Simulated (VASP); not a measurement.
# Settings for BN: transport in the constant relaxation-time approximation

BN, R3m (no. 160), 2 atoms in the cell. PBE, Boltzmann transport, constant relaxation time; PAW potentials N, B (PBE set). VASP 6.6.1.

Wanted: electron mobility at 300 K within 4 %; hole mobility at 300 K within 4 %; Seebeck coefficient under electron doping at 300 K within 3 %; Seebeck coefficient under hole doping at 300 K within 3 %.

POSCAR:
```
BN
1.0
    1.2511217832      0.7223354983      3.3729344033
   -1.2511217832      0.7223354983      3.3729344033
    0.0000000000     -1.4446709966      3.3729344033
N B
1 1
Direct
    0.6672382000      0.6672382000      0.6672382000
    0.0003288000      0.0003288000      0.0003288000
```

The series start from Dense mesh (KPOINTS_ELPH): 30x30x30; TRANSPORT_NEDOS and ELPH_FERMI_NEDOS together: 2001; Mesh of the SCF: 9x9x9; Cutoff ENCUT (eV): 520; ELPH_NBANDS: 8 empty; ELPH_ISMEAR: -24; PREC: Accurate; KPAR: 4. Each series keeps the choices made before it, and each single choice may use up half of a tolerance.

## Dense mesh (KPOINTS_ELPH)

| Dense mesh (KPOINTS_ELPH) | Electron mobility at 300 K (cm^2/(V s)) | Hole mobility at 300 K (cm^2/(V s)) | Seebeck coefficient under electron doping at 300 K (uV/K) | Seebeck coefficient under hole doping at 300 K (uV/K) | SCF iterations | Time (s) |
|---|---|---|---|---|---|---|
| 12x12x12 | 112.6 | 90.6 | -324.2 | 491.8 | 14 | 29 |
| 17x17x17 | 134.6 | 65.44 | -388.3 | 507.2 | 14 | 37 |
| 23x23x23 | 103.2 | 48.04 | -389.6 | 518 | 14 | 72 |
| 30x30x30 | 80.92 | 39.66 | -397 | 527.2 | 14 | 313 |
| 40x40x40 (reference) | 64.15 | 34.03 | -405.8 | 536.1 | 14 | 366 |

Chosen: 40x40x40; the next looser run is off by more than half of the tolerance, so convergence isn't shown beyond this value.

## TRANSPORT_NEDOS and ELPH_FERMI_NEDOS together

| TRANSPORT_NEDOS and ELPH_FERMI_NEDOS together | Electron mobility at 300 K (cm^2/(V s)) | Hole mobility at 300 K (cm^2/(V s)) | Seebeck coefficient under electron doping at 300 K (uV/K) | Seebeck coefficient under hole doping at 300 K (uV/K) | SCF iterations | Time (s) |
|---|---|---|---|---|---|---|
| 51 | 64.64 | 34.03 | -401.1 | 523.4 | 14 | 349 |
| 101 | 64.18 | 34.05 | -403.4 | 531.6 | 14 | 408 |
| 201 | 64.25 | 34.04 | -405 | 534.7 | 14 | 365 |
| 501 | 64.16 | 34.03 | -405.7 | 535.9 | 14 | 554 |
| 1001 | 64.16 | 34.03 | -405.8 | 536.1 | 14 | 637 |
| 2001 | 64.15 | 34.03 | -405.8 | 536.1 | 14 | 366 |
| 5001 (reference) | 64.15 | 34.03 | -405.8 | 536.2 | 14 | 531 |

Chosen: 101, the loosest value from which every tighter one stays within half of the tolerance.

Taking the looser value saves no time here.

## Mesh of the SCF

| Mesh of the SCF | Electron mobility at 300 K (cm^2/(V s)) | Hole mobility at 300 K (cm^2/(V s)) | Seebeck coefficient under electron doping at 300 K (uV/K) | Seebeck coefficient under hole doping at 300 K (uV/K) | SCF iterations | Time (s) |
|---|---|---|---|---|---|---|
| 5x5x5 | 64.27 | 34.11 | -403.3 | 531.5 | 14 | 379 |
| 6x6x6 | 64.18 | 34.05 | -403.4 | 531.6 | 14 | 483 |
| 9x9x9 | 64.18 | 34.05 | -403.4 | 531.6 | 14 | 408 |
| 12x12x12 | 64.18 | 34.05 | -403.4 | 531.6 | 14 | 565 |
| 17x17x17 (reference) | 64.18 | 34.05 | -403.4 | 531.6 | 14 | 581 |

Chosen: 5x5x5.

## All choices together

| Input | Electron mobility at 300 K (cm^2/(V s)) | Hole mobility at 300 K (cm^2/(V s)) | Seebeck coefficient under electron doping at 300 K (uV/K) | Seebeck coefficient under hole doping at 300 K (uV/K) | Time (s) |
|---|---|---|---|---|---|
| defaults, no KPOINTS_ELPH (naive) | 71.76 | 92.16 | -511.9 | 400.1 | 6.1 |
| chosen settings | 64.27 | 34.11 | -403.3 | 531.5 | 379 |
| reference settings throughout | 64.15 | 34.03 | -405.8 | 536.2 | 556 |

The chosen settings stay within the tolerance of the reference run, but the reference itself isn't shown to be converged in: Dense mesh (KPOINTS_ELPH), Cutoff ENCUT (eV), ELPH_NBANDS, ELPH_ISMEAR.

## The input

INCAR:
```
SYSTEM = BN
PREC = Accurate
ENCUT = 520
EDIFF = 1E-8
LREAL = .FALSE.
LASPH = .TRUE.
LWAVE = .FALSE.
LCHARG = .FALSE.
ALGO = Normal
NELM = 100
ISMEAR = 0
SIGMA = 0.01
EFERMI = MIDGAP
GGA = PE
ELPH_MODE = TRANSPORT
ELPH_SCATTERING_APPROX = CRTA
TRANSPORT_RELAXATION_TIME = 1E-14
ELPH_ISMEAR = -24
ELPH_SELFEN_TEMPS = 150 300 450 600
ELPH_SELFEN_CARRIER_DEN = -5e19 -5e18 5e18 5e19
TRANSPORT_NEDOS = 101
ELPH_FERMI_NEDOS = 101
KPAR = 4
ELPH_NBANDS = 12
```

KPOINTS:
```
Automatic mesh
0
Gamma
  5 5 5
  0 0 0
```

KPOINTS_ELPH:
```
Automatic mesh
0
Gamma
  40 40 40
  0 0 0
```

Commands:
```
cat potpaw_PBE.64/N/POTCAR potpaw_PBE.64/B/POTCAR > POTCAR
mpirun -np 4 vasp_std > vasp.out
```

Limits: Conductivity, mobility and heat conductivity scale with the typed relaxation time, here the same at all temperatures, so the change of scattering with temperature is missing; mobilities and Seebeck coefficients hold at 5e+18 electrons or 5e+18 holes per cm3, the lowest densities typed; the run on default settings misses them and stands at 1e+17 and 3e+18.

The chosen input took VASP 6.6.1 379 s on 4 cores (AMD EPYC 7R43 (Zen 3)), a shared host.

## An input that fails: misspelt approximation

VASP's message: ELPH_SCATTERING_APPROX was not specified or recognized. Must be one or a combination of CRTA, SERTA, ERTA_TAU, ERTA_LAMBDA, MRTA_TAU or MRTA_LAMBDA.

Changes against the starting input:
```
- ELPH_SCATTERING_APPROX = CRTA
+ ELPH_SCATTERING_APPROX = CRT
```
